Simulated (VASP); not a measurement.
```cif
data_MgS
_chemical_formula_sum 'Mg1 S1'
_space_group_name_H-M_alt 'P 1'
_space_group_IT_number 1
_cell_length_a 3.64114
_cell_length_b 3.64114
_cell_length_c 3.64114
_cell_angle_alpha 60.000
_cell_angle_beta 60.000
_cell_angle_gamma 60.000
loop_
_space_group_symop_operation_xyz
  'x, y, z'
loop_
_atom_site_label
_atom_site_type_symbol
_atom_site_fract_x
_atom_site_fract_y
_atom_site_fract_z
_atom_site_occupancy
Mg1 Mg 0.00000 0.00000 0.00000 1
S1 S 0.50000 0.50000 0.50000 1
```

Calculation: PBE GGA with D3 dispersion (Becke-Johnson damping), VASP's PBE PAW potentials (set 64) (plane waves; VASP). Numerical set-up: 520 eV cut-off, 9×9×9 Γ-centred mesh, Gaussian smearing of 0.050 eV, potentials Mg S.

Problem. Give the energy at these volumes per atom, relative to the lowest: 16.04, 16.55, 17.06, 17.57, 18.08 Å³.

Solution. 17.7, 4.2, 0.0, 3.6, 14.0 meV/atom. A third-order Birch-Murnaghan fit gives B0 = 81.8 GPa and B0′ = 4.1.

Measured: bulk modulus 81.0 GPa at 0 K (computed value off by +1.0 %), a 5.188 Å at 0 K (computed value 5.149 Å), as given by Tamar Goldzak et al., The Journal of Chemical Physics (2022), arXiv:2208.04865 [corrected for zero-point motion].

The compound is MgS in the rock salt structure. It was relaxed first.
